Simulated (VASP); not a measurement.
# Li (Fm-3m) in VASP: single point with LDA

Aim: the single point of Li with LDA.

Everything below comes from runs of VASP 6.6.1. Logs are shortened: lines on timing, memory, paths and dates and some standing lists are left out, and cuts for length are marked.

**1. Starting point**

Symmetry: Fm-3m, No. 225, cubic system. The conventional cell has a = 4.404 Å, b = 4.404 Å, c = 4.404 Å, α = 90.00°, β = 90.00°, γ = 90.00°. Around Li (site symmetry m-3m) lie 12 Li at 3.11 Å.

This isn't the form of Li at room conditions, which is bcc.

**2. Single point, LDA**

INCAR reads:

```
SYSTEM = Li
PREC = Accurate
ENCUT = 520
EDIFF = 1E-7
ISMEAR = -1
SIGMA = 0.05
LREAL = .FALSE.
LASPH = .TRUE.
NELM = 60
ALGO = Normal
ISIF = 2
LWAVE = .FALSE.
LCHARG = .FALSE.
GGA = CA
NBANDS = 8
```

KPOINTS reads:

```
Automatic mesh
0
G
  16 16 16
  0 0 0
```

POSCAR reads:

```
Li
1.0
    0.0000000000      2.2020000000      2.2020000000
    2.2020000000      0.0000000000      2.2020000000
    2.2020000000      2.2020000000      0.0000000000
Li
1
Direct
    0.0000000000      0.0000000000      0.0000000000
```

Potentials or basis: VASP PAW LDA potentials, release 64 (Li_sv).

Command:

```
$ cat potpaw_LDA.64/Li_sv/POTCAR > POTCAR
$ mpirun -np 1 vasp_std > vasp.out
```

OUTCAR:

```text
SYSTEM = Li
   PREC = Accurate
   ENCUT = 520
   EDIFF = 1E-7
   ISMEAR = -1
   LREAL = .FALSE.
   LASPH = .TRUE.
   NELM = 60
   ISIF = 2
   GGA = CA

 ion  position               nearest neighbor table
   1  0.000  0.000  0.000-

  LATTYP: Found a face centered cubic cell.
 ALAT       =     4.4040000000

  Lattice vectors:

 A1 = (   0.0000000000,   2.2020000000,   2.2020000000)
 A2 = (   2.2020000000,   0.0000000000,   2.2020000000)
 A3 = (   2.2020000000,   2.2020000000,   0.0000000000)

Analysis of symmetry for initial positions (statically):
=====================================================================
 Subroutine PRICEL returns:
 Original cell was already a primitive cell.

 Routine SETGRP: Setting up the symmetry group for a
 face centered cubic supercell.

 Subroutine GETGRP returns: Found 48 space group operations
 (whereof 48 operations were pure point group operations)
 out of a pool of 48 trial point group operations.

The static configuration has the point symmetry O_h .

Analysis of symmetry for dynamics (positions and initial velocities):
=====================================================================
 Subroutine PRICEL returns:
 Original cell was already a primitive cell.

 Routine SETGRP: Setting up the symmetry group for a
 face centered cubic supercell.

 Subroutine GETGRP returns: Found 48 space group operations
 (whereof 48 operations were pure point group operations)
 out of a pool of 48 trial point group operations.

The dynamic configuration has the point symmetry O_h .

 Subroutine INISYM returns: Found 48 space group operations
 (whereof 48 operations are pure point group operations),
 and found     1 'primitive' translations

----------------------------------------------------------------------------------------

                                     Primitive cell

  volume of cell :      21.3541

  direct lattice vectors                    reciprocal lattice vectors
     0.000000000  2.202000000  2.202000000    -0.227066303  0.227066303  0.227066303
     2.202000000  0.000000000  2.202000000     0.227066303 -0.227066303  0.227066303
     2.202000000  2.202000000  0.000000000     0.227066303  0.227066303 -0.227066303

  length of vectors
     3.114098264  3.114098264  3.114098264     0.393290374  0.393290374  0.393290374

  position of ions in fractional coordinates (direct lattice)
     0.000000000  0.000000000  0.000000000

  ion indices of the primitive-cell ions
   primitive index   ion index
                 1           1

----------------------------------------------------------------------------------------

 KPOINTS: Automatic mesh

Automatic generation of k-mesh.
 Grid dimensions read from file:
 generate k-points for:   16   16   16

 Generating k-lattice:

  Cartesian coordinates                     Fractional coordinates (reciprocal lattice)
    -0.014191644  0.014191644  0.014191644     0.062500000  0.000000000  0.000000000
     0.014191644 -0.014191644  0.014191644     0.000000000  0.062500000  0.000000000
     0.014191644  0.014191644 -0.014191644     0.000000000  0.000000000  0.062500000

  Length of vectors
     0.024580648  0.024580648  0.024580648

  Shift w.r.t. Gamma in fractional coordinates (k-lattice)
     0.000000000  0.000000000  0.000000000

 Subroutine IBZKPT returns following result:
 ===========================================

 Found    145 irreducible k-points:

 Following reciprocal coordinates:
            Coordinates               Weight
  0.000000  0.000000  0.000000      1.000000
  0.062500  0.000000  0.000000      8.000000
  0.125000  0.000000  0.000000      8.000000
  0.187500  0.000000  0.000000      8.000000
  0.250000  0.000000  0.000000      8.000000
  0.312500  0.000000  0.000000      8.000000
[... 16 lines left out ...]
 -0.125000  0.062500  0.000000     24.000000
 -0.062500  0.062500  0.000000     12.000000
 [... further k-points ...]
   k-points           NKPTS =    145   k-points in BZ     NKDIM =    145   number of bands    NBANDS=      8
   number of dos      NEDOS =    301   number of ions     NIONS =      1
   total plane-waves  NPLWV =  13824
   dimension x,y,z NGX =    24 NGY =   24 NGZ =   24
   dimension x,y,z NGXF=    48 NGYF=   48 NGZF=   48
   ions per type =               1
   NGX,Y,Z   is equivalent  to a cutoff of  12.81, 12.81, 12.81 a.u.
   NGXF,Y,Z  is equivalent  to a cutoff of  25.62, 25.62, 25.62 a.u.
 SYSTEM =  Li
   PREC   = accura    normal or accurate (medium, high low for compatibility)
   ISTART =      0    job   : 0-new  1-cont  2-samecut
   ICHARG =      2    charge: 1-file 2-atom 10-const
   ISPIN  =      1    spin polarized calculation?
   LNONCOLLINEAR =      F non collinear calculations
   LSORBIT =      F    spin-orbit coupling
   LASPH  =      T    aspherical Exc in radial PAW
   ENCUT  =  520.0 eV  38.22 Ry    6.18 a.u.   5.79  5.79  5.79*2*pi/ulx,y,z
   NELM   =     60;   NELMIN=  2; NELMDL= -5     # of ELM steps
   EDIFF  = 0.1E-06   stopping-criterion for ELM
   LREAL  =      F    real-space projection
   EDIFFG = 0.1E-05   stopping-criterion for IOM
   NSW    =      0    number of steps for IOM
   IBRION =     -1    ionic relax: 0-MD 1-quasi-New 2-CG
   NFREE  =      0    steps in history (QN), initial steepest desc. (CG)
   ISIF   =      2    stress and relaxation
   ISYM   =      2    0-nonsym 1-usesym 2-fastsym
   POTIM  = 0.5000    time-step for ionic-motion
   TEBEG  =    0.0;   TEEND  =   0.0 temperature during run
   PSTRESS=    0.0 pullay stress
   NELECT =       3.0000    total number of electrons
   NUPDOWN=      -1.0000    fix difference up-down
   EMIN   =  10.00;   EMAX   =-10.00  energy-range for DOS
   EFERMI =   0.00;   METHOD = LEGACY
   ISMEAR =    -1;   SIGMA  =   0.05  broadening in eV -4-tet -1-fermi 0-gaus
   EFERMI_NEDOS =   21; number of points for ismear=-14 and -15
   IALGO  =     38    algorithm
   IMIX   =      4    mixing-type and parameters
     AMIX     =   0.40;   BMIX     =  1.00
     AMIX_MAG =   1.60;   BMIX_MAG =  1.00
  volume/ion in A,a.u.               =      21.35       144.10
  Fermi-wavevector in a.u.,A,eV,Ry     =   0.851049  1.608250  9.854489  0.724285
  Thomas-Fermi vector in A             =   1.967122
   LORBIT       =      0    0 simple, 1 ext, 2 COOP (PROOUT), +10 PAW based schemes
   GGA     = CA    functional components
   LHFCALC =     F    Hartree Fock is set to
   AEXX    =    0.0000 exact exchange contribution
   IVDW    =     0    specifies the selected vdW correction
   LEPSILON=     F    determine dielectric tensor
   LRPA    =     F    only Hartree local field effects (RPA)
 non-spin polarized calculation
  energy-cutoff  :      520.00
  volume of cell :       21.35
 maximum number of plane-waves:       588
   NGX = 11   NGY = 11   NGZ = 11

 number of electron       3.0000005 magnetization

 Free energy of the ion-electron system (eV)
  ---------------------------------------------------
  ext. energy  EPLUGINS =         0.00000000
  ---------------------------------------------------
  free energy    TOTEN  =        -2.03854953 eV

  energy without entropy =       -2.03485373  energy(sigma->0) =       -2.03670163

 E-fermi :   0.4465     XC(G=0):  -7.0138

 val. band max:        0.3735634717   @ k =   0.4375   0.3750   0.0625
 cond. band min:       0.4551946817   @ k =   0.5000   0.0000   0.0000
 fundamental gap:      0.0816312100
 Fermi energy:         0.4465473228

 k-point     1 :       0.0000    0.0000    0.0000
  band No.  band energies     occupation
      1     -45.2643      2.00000
      2      -2.9723      2.00000
      3      14.0554      0.00000
      4      14.0554      0.00000
      5      14.0554      0.00000
      6      18.1036      0.00000
      7      18.1036      0.00000
      8      18.1036      0.00000

 k-point     2 :       0.0625    0.0000    0.0000
  band No.  band energies     occupation
      1     -45.2637      2.00000
      2      -2.9049      2.00000
      3      13.3633      0.00000
      4      13.9115      0.00000
      5      13.9115      0.00000
      6      17.4468      0.00000
      7      18.3637      0.00000
      8      18.3637      0.00000

 k-point     3 :       0.1250    0.0000    0.0000
  band No.  band energies     occupation
      1     -45.2620      2.00000
      2      -2.7029      2.00000
      3      11.7572      0.00000
      4      13.5803      0.00000
      5      13.5803      0.00000
      6      17.3052      0.00000
      7      18.9482      0.00000
      8      18.9482      0.00000

 k-point     4 :       0.1875    0.0000    0.0000
  band No.  band energies     occupation
      1     -45.2593      2.00000
      2      -2.3660      2.00000
      3       9.9126      0.00000
      4      13.2159      0.00000
      5      13.2159      0.00000
      6      17.5357      0.00000
      7      19.1572      0.00000
      8      19.1572      0.00000

 k-point     5 :       0.2500    0.0000    0.0000
  band No.  band energies     occupation
      1     -45.2562      2.00000
      2      -1.8968      2.00000
      3       8.1055      0.00000
      4      12.9031      0.00000
      5      12.9031      0.00000
      6      17.8099      0.00000
      7      18.5199      0.00000
      8      18.5199      0.00000
[... 177 lines left out ...]
 k-point    22 :      -0.1875    0.0625    0.0000
  band No.  band energies     occupation
      1     -45.2579      2.00000
      2      -2.1632      2.00000
      3       9.3139      0.00000
      4      12.0709      0.00000
      5      13.7184      0.00000
      6      17.4818      0.00000
      7      18.5655      0.00000
      8      18.8118      0.00000

 k-point    23 :      -0.1250    0.0625    0.0000
  band No.  band energies     occupation
      1     -45.2607      2.00000
      2      -2.5452      2.00000
      3      11.1381      0.00000
      4      12.4441      0.00000
      5      14.0102      0.00000
      6      17.2095      0.00000
      7      18.7234      0.00000
      8      19.6093      0.00000

 k-point    24 :      -0.0625    0.0625    0.0000
  band No.  band energies     occupation
      1     -45.2627      2.00000
      2      -2.7927      2.00000
      3      12.7722      0.00000
      4      12.9696      0.00000
      5      14.1137      0.00000
      6      17.1042      0.00000
      7      18.3451      0.00000
      8      19.3811      0.00000

 [... further k-points ...]

------------------------ aborting loop because EDIFF is reached ----------------------------------------

  FORCE on cell =-STRESS in cart. coord.  units (eV):
  Direction    XX          YY          ZZ          XY          YZ          ZX
  --------------------------------------------------------------------------------------
  -------------------------------------------------------------------------------------
  Total       -0.2086793     -0.2086793     -0.2086793      0.0000000      0.0000000     -0.0000000
  in kB      -15.6569802    -15.6569802    -15.6569802      0.0000000      0.0000000     -0.0000000
  external PRESSURE =     -15.6569802 kB  Pullay stress =       0.0000000 kB

 VOLUME and BASIS-vectors are now :
 -----------------------------------------------------------------------------
  energy-cutoff  :      520.00
  volume of cell :       21.35
      direct lattice vectors                 reciprocal lattice vectors
     0.000000000  2.202000000  2.202000000    -0.227066303  0.227066303  0.227066303
     2.202000000  0.000000000  2.202000000     0.227066303 -0.227066303  0.227066303
     2.202000000  2.202000000  0.000000000     0.227066303  0.227066303 -0.227066303

 POSITION                                       TOTAL-FORCE (eV/Angst)
 -----------------------------------------------------------------------------------
      0.00000      0.00000      0.00000        -0.000000      0.000000     -0.000000
 -----------------------------------------------------------------------------------
    total drift:                               -0.000000      0.000000     -0.000000

  FREE ENERGIE OF THE ION-ELECTRON SYSTEM (eV)
  ---------------------------------------------------
  free  energy   TOTEN  =        -2.0385495341 eV

  energy  without entropy=       -2.0348537280  energy(sigma->0) =       -2.03670163
```

Wall time 5 s (1 thread of Intel Xeon 6975P-C (Granite Rapids), shared host); peak memory 0.12 GiB.

Results:

| Item | Value |
| --- | --- |
| Free energy | -2.0385 eV |
| Band gap on the k mesh | none (metal or under the smearing width) |

Caveat: the cutoff is under 1.25 times the usual one of these potentials, so pressure, stress and relaxed cells hold a basis-set (Pulay) error.
